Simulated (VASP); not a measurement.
# Ta3Ru (Fm-3m) in VASP: single point with PBEsol

Aim: the single point of Ta3Ru with PBEsol.

All numbers are computed with VASP 6.6.1; they aren't measurements. Logs are shortened: lines on timing, memory, paths and dates and some standing lists are left out, and cuts for length are marked.

## 1. The cell of the first run

It takes space group Fm-3m (No. 225, cubic). Conventional cell: a = 6.437 Å, b = 6.437 Å, c = 6.437 Å, α = 90.00°, β = 90.00°, γ = 90.00°. Within 3.7 Å of Ta (site symmetry -43m) lie 10 Ta at 2.79 to 3.22 Å and 4 Ru at 2.79 Å. Ta (site symmetry m-3m) has 8 Ta at 2.79 Å and 6 Ru at 3.22 Å within 3.7 Å. Within 3.7 Å of Ru (site symmetry m-3m) lie 14 Ta at 2.79 to 3.22 Å.

## 2. Single point, PBEsol

The input, INCAR:

```
PREC = Accurate
ENCUT = 500
EDIFF = 1E-6
ISMEAR = 0
SIGMA = 0.1
LREAL = F
LASPH = T
NELM = 120
ALGO = Normal
ISIF = 2
LWAVE = F
LCHARG = F
GGA = PS
NBANDS = 32
GGA_COMPAT = F
```

The input, KPOINTS:

```
Automatic mesh
0
Gamma
  7 7 7
```

The input, POSCAR:

```
Ta3Ru
1.0
    0.0000000000      3.2182900000      3.2182900000
    3.2182900000      0.0000000000      3.2182900000
    3.2182900000      3.2182900000      0.0000000000
Ta Ru
3 1
Direct
    0.2500000000      0.2500000000      0.2500000000
    0.7500000000      0.7500000000      0.7500000000
    0.5000000000      0.5000000000      0.5000000000
    0.0000000000      0.0000000000      0.0000000000
```

Potentials or basis: VASP PAW PBE potentials, release 64 (Ta_pv, Ru_pv).

On the command line:

```sh
> cat potpaw_PBE.64/Ta_pv/POTCAR potpaw_PBE.64/Ru_pv/POTCAR > POTCAR
> mpirun -np 1 vasp_std > vasp.out
```

OUTCAR:

```text
PREC = Accurate
   ENCUT = 500
   EDIFF = 1E-6
   ISMEAR = 0
   LREAL = F
   LASPH = T
   NELM = 120
   ISIF = 2
   GGA = PS

 ion  position               nearest neighbor table
   1  0.250  0.250  0.250-   4 2.79   4 2.79   4 2.79   3 2.79   4 2.79   3 2.79   3 2.79   3 2.79
                             2 3.22   2 3.22   2 3.22   2 3.22   2 3.22   2 3.22
   2  0.750  0.750  0.750-   3 2.79   3 2.79   3 2.79   3 2.79   4 2.79   4 2.79   4 2.79   4 2.79
                             1 3.22   1 3.22   1 3.22   1 3.22   1 3.22   1 3.22
   3  0.500  0.500  0.500-   1 2.79   1 2.79   1 2.79   1 2.79   2 2.79   2 2.79   2 2.79   2 2.79
                             4 3.22   4 3.22   4 3.22   4 3.22   4 3.22   4 3.22
   4  0.000  0.000  0.000-   2 2.79   2 2.79   2 2.79   1 2.79   2 2.79   1 2.79   1 2.79   1 2.79
                             3 3.22   3 3.22   3 3.22   3 3.22   3 3.22   3 3.22

  LATTYP: Found a face centered cubic cell.
 ALAT       =     6.4365800000

  Lattice vectors:

 A1 = (   0.0000000000,   3.2182900000,   3.2182900000)
 A2 = (   3.2182900000,   0.0000000000,   3.2182900000)
 A3 = (   3.2182900000,   3.2182900000,   0.0000000000)

Analysis of symmetry for initial positions (statically):
=====================================================================
 Subroutine PRICEL returns:
 Original cell was already a primitive cell.

 Routine SETGRP: Setting up the symmetry group for a
 face centered cubic supercell.

 Subroutine GETGRP returns: Found 48 space group operations
 (whereof 48 operations were pure point group operations)
 out of a pool of 48 trial point group operations.

The static configuration has the point symmetry O_h .

Analysis of symmetry for dynamics (positions and initial velocities):
=====================================================================
 Subroutine PRICEL returns:
 Original cell was already a primitive cell.

 Routine SETGRP: Setting up the symmetry group for a
 face centered cubic supercell.

 Subroutine GETGRP returns: Found 48 space group operations
 (whereof 48 operations were pure point group operations)
 out of a pool of 48 trial point group operations.

The dynamic configuration has the point symmetry O_h .

 Subroutine INISYM returns: Found 48 space group operations
 (whereof 48 operations are pure point group operations),
 and found     1 'primitive' translations

----------------------------------------------------------------------------------------

                                     Primitive cell

  volume of cell :      66.6662

  direct lattice vectors                    reciprocal lattice vectors
     0.000000000  3.218290000  3.218290000    -0.155362009  0.155362009  0.155362009
     3.218290000  0.000000000  3.218290000     0.155362009 -0.155362009  0.155362009
     3.218290000  3.218290000  0.000000000     0.155362009  0.155362009 -0.155362009

  length of vectors
     4.551349366  4.551349366  4.551349366     0.269094893  0.269094893  0.269094893

  position of ions in fractional coordinates (direct lattice)
     0.250000000  0.250000000  0.250000000
     0.750000000  0.750000000  0.750000000
     0.500000000  0.500000000  0.500000000
     0.000000000  0.000000000  0.000000000

  ion indices of the primitive-cell ions
   primitive index   ion index
                 1           1
                 2           2
                 3           3
                 4           4

----------------------------------------------------------------------------------------

 KPOINTS: Automatic mesh

Automatic generation of k-mesh.
 Grid dimensions read from file:
 generate k-points for:    7    7    7

 Generating k-lattice:

  Cartesian coordinates                     Fractional coordinates (reciprocal lattice)
    -0.022194573  0.022194573  0.022194573     0.142857143  0.000000000  0.000000000
     0.022194573 -0.022194573  0.022194573     0.000000000  0.142857143  0.000000000
     0.022194573  0.022194573 -0.022194573     0.000000000  0.000000000  0.142857143

  Length of vectors
     0.038442128  0.038442128  0.038442128

  Shift w.r.t. Gamma in fractional coordinates (k-lattice)
     0.000000000  0.000000000  0.000000000

 Subroutine IBZKPT returns following result:
 ===========================================

 Found     20 irreducible k-points:

 Following reciprocal coordinates:
            Coordinates               Weight
  0.000000  0.000000  0.000000      1.000000
  0.142857  0.000000  0.000000      8.000000
  0.285714  0.000000  0.000000      8.000000
  0.428571  0.000000  0.000000      8.000000
  0.142857  0.142857  0.000000      6.000000
  0.285714  0.142857  0.000000     24.000000
[... 12 lines left out ...]
 -0.428571  0.428571  0.142857     24.000000
 -0.285714  0.428571  0.142857     24.000000
   k-points           NKPTS =     20   k-points in BZ     NKDIM =     20   number of bands    NBANDS=     32
   number of dos      NEDOS =    301   number of ions     NIONS =      4
   total plane-waves  NPLWV =  46656
   dimension x,y,z NGX =    36 NGY =   36 NGZ =   36
   dimension x,y,z NGXF=    72 NGYF=   72 NGZF=   72
   ions per type =               3   1
   NGX,Y,Z   is equivalent  to a cutoff of  13.15, 13.15, 13.15 a.u.
   NGXF,Y,Z  is equivalent  to a cutoff of  26.30, 26.30, 26.30 a.u.
 SYSTEM =  unknown system
   PREC   = accura    normal or accurate (medium, high low for compatibility)
   ISTART =      0    job   : 0-new  1-cont  2-samecut
   ICHARG =      2    charge: 1-file 2-atom 10-const
   ISPIN  =      1    spin polarized calculation?
   LNONCOLLINEAR =      F non collinear calculations
   LSORBIT =      F    spin-orbit coupling
   LASPH  =      T    aspherical Exc in radial PAW
   ENCUT  =  500.0 eV  36.75 Ry    6.06 a.u.   8.30  8.30  8.30*2*pi/ulx,y,z
   NELM   =    120;   NELMIN=  2; NELMDL= -5     # of ELM steps
   EDIFF  = 0.1E-05   stopping-criterion for ELM
   LREAL  =      F    real-space projection
   EDIFFG = 0.1E-04   stopping-criterion for IOM
   NSW    =      0    number of steps for IOM
   IBRION =     -1    ionic relax: 0-MD 1-quasi-New 2-CG
   NFREE  =      0    steps in history (QN), initial steepest desc. (CG)
   ISIF   =      2    stress and relaxation
   ISYM   =      2    0-nonsym 1-usesym 2-fastsym
   POTIM  = 0.5000    time-step for ionic-motion
   TEBEG  =    0.0;   TEEND  =   0.0 temperature during run
   PSTRESS=    0.0 pullay stress
   NELECT =      47.0000    total number of electrons
   NUPDOWN=      -1.0000    fix difference up-down
   EMIN   =  10.00;   EMAX   =-10.00  energy-range for DOS
   EFERMI =   0.00;   METHOD = LEGACY
   ISMEAR =     0;   SIGMA  =   0.10  broadening in eV -4-tet -1-fermi 0-gaus
   EFERMI_NEDOS =   21; number of points for ismear=-14 and -15
   IALGO  =     38    algorithm
   IMIX   =      4    mixing-type and parameters
     AMIX     =   0.40;   BMIX     =  1.00
     AMIX_MAG =   1.60;   BMIX_MAG =  1.00
  volume/ion in A,a.u.               =      16.67       112.47
  Fermi-wavevector in a.u.,A,eV,Ry     =   1.457043  2.753411 28.884807  2.122973
  Thomas-Fermi vector in A             =   2.573890
   LORBIT       =      0    0 simple, 1 ext, 2 COOP (PROOUT), +10 PAW based schemes
   GGA     = PS    functional components
   LHFCALC =     F    Hartree Fock is set to
   AEXX    =    0.0000 exact exchange contribution
   IVDW    =     0    specifies the selected vdW correction
   LEPSILON=     F    determine dielectric tensor
   LRPA    =     F    only Hartree local field effects (RPA)
 non-spin polarized calculation
 Gauss-broadening in eV      SIGMA  =   0.10
  energy-cutoff  :      500.00
  volume of cell :       66.67
 maximum number of plane-waves:      1716
 NGX is ok and might be reduce to    36
   NGX = 17   NGY = 17   NGZ = 17

 number of electron      46.9999999 magnetization

 Free energy of the ion-electron system (eV)
  ---------------------------------------------------
  ext. energy  EPLUGINS =         0.00000000
  ---------------------------------------------------
  free energy    TOTEN  =       -48.68133773 eV

  energy without entropy =      -48.67439217  energy(sigma->0) =      -48.67786495

 E-fermi :   7.1789     XC(G=0): -13.1204

 val. band max:        7.1394946267   @ k =   0.2857   0.2857   0.0000
 cond. band min:       7.1940993252   @ k =   0.1429   0.0000   0.0000
 fundamental gap:      0.0546046985
 Fermi energy:         7.1788927232

 k-point     1 :       0.0000    0.0000    0.0000
  band No.  band energies     occupation
      1     -35.5828      2.00000
      2     -35.5828      2.00000
      3     -35.5828      2.00000
      4     -27.0160      2.00000
      5     -27.0160      2.00000
      6     -27.0160      2.00000
[... 24 lines left out ...]
     31      12.5748      0.00000
     32      12.5748      0.00000

 k-point     2 :       0.1429    0.0000    0.0000
  band No.  band energies     occupation
      1     -35.5831      2.00000
      2     -35.5831      2.00000
      3     -35.5828      2.00000
      4     -27.0934      2.00000
      5     -27.0565      2.00000
      6     -27.0565      2.00000
[... 24 lines left out ...]
     31      11.6868      0.00000
     32      12.4960      0.00000

 k-point     3 :       0.2857    0.0000    0.0000
  band No.  band energies     occupation
      1     -35.5839      2.00000
      2     -35.5839      2.00000
      3     -35.5826      2.00000
      4     -27.1118      2.00000
      5     -27.1041      2.00000
      6     -27.1041      2.00000
[... 24 lines left out ...]
     31      11.4414      0.00000
     32      12.0936      0.00000

 k-point     4 :       0.4286    0.0000    0.0000
  band No.  band energies     occupation
      1     -35.5845      2.00000
      2     -35.5845      2.00000
      3     -35.5824      2.00000
      4     -27.1321      2.00000
      5     -27.1321      2.00000
      6     -27.0761      2.00000
[... 514 lines left out ...]
     31      11.3582      0.00000
     32      11.8652      0.00000

 k-point    19 :      -0.4286    0.4286    0.1429
  band No.  band energies     occupation
      1     -35.5867      2.00000
      2     -35.5857      2.00000
      3     -35.5811      2.00000
      4     -27.2928      2.00000
      5     -27.2032      2.00000
      6     -27.0511      2.00000
[... 24 lines left out ...]
     31      11.4299      0.00000
     32      11.7152      0.00000

 k-point    20 :      -0.2857    0.4286    0.1429
  band No.  band energies     occupation
      1     -35.5866      2.00000
      2     -35.5842      2.00000
      3     -35.5827      2.00000
      4     -27.2978      2.00000
      5     -27.1375      2.00000
      6     -27.0218      2.00000
[... 24 lines left out ...]
     31      11.0895      0.00000
     32      12.0847      0.00000

------------------------ aborting loop because EDIFF is reached ----------------------------------------

  FORCE on cell =-STRESS in cart. coord.  units (eV):
  Direction    XX          YY          ZZ          XY          YZ          ZX
  --------------------------------------------------------------------------------------
  -------------------------------------------------------------------------------------
  Total       -2.0228491     -2.0228491     -2.0228491     -0.0000000     -0.0000000     -0.0000000
  in kB      -48.6148042    -48.6148042    -48.6148042     -0.0000000     -0.0000000     -0.0000000
  external PRESSURE =     -48.6148042 kB  Pullay stress =       0.0000000 kB

 VOLUME and BASIS-vectors are now :
 -----------------------------------------------------------------------------
  energy-cutoff  :      500.00
  volume of cell :       66.67
      direct lattice vectors                 reciprocal lattice vectors
     0.000000000  3.218290000  3.218290000    -0.155362009  0.155362009  0.155362009
     3.218290000  0.000000000  3.218290000     0.155362009 -0.155362009  0.155362009
     3.218290000  3.218290000  0.000000000     0.155362009  0.155362009 -0.155362009

 POSITION                                       TOTAL-FORCE (eV/Angst)
 -----------------------------------------------------------------------------------
      1.60915      1.60915      1.60915        -0.000000     -0.000000     -0.000000
      4.82744      4.82744      4.82744         0.000000      0.000000      0.000000
      3.21829      3.21829      3.21829        -0.000000     -0.000000     -0.000000
      0.00000      0.00000      0.00000        -0.000000     -0.000000     -0.000000
 -----------------------------------------------------------------------------------
    total drift:                                0.000000      0.000000      0.000000

  FREE ENERGIE OF THE ION-ELECTRON SYSTEM (eV)
  ---------------------------------------------------
  free  energy   TOTEN  =       -48.6813377257 eV

  energy  without entropy=      -48.6743921674  energy(sigma->0) =      -48.67786495
```

It took 28 s on 1 thread of Intel Xeon 8481C, shared host; peak memory 0.22 GiB.

What came out:

| Quantity | Value |
| --- | --- |
| Free energy | -48.6813 eV |
| Pressure | -4.9 GPa |
| Band gap on the k mesh | zero (an odd number of electrons rules out a gap without spin polarisation) |

Levels at points of the mesh, in eV from the Fermi level:
```tsv
k point	band 21	band 22	band 23	band 24	band 25	band 26
(0.00, 0.00, 0.00)	-1.88	-0.20	-0.20	-0.20	0.94	0.94
```

Caveat: the cell stands under tension; the PAW data sets were made with another functional, which shifts forces and pressure a little; spin-orbit coupling is left out, which moves the levels of the heavy elements.

The gap in the log of VASP goes by the Fermi energy; the results here count the filled bands.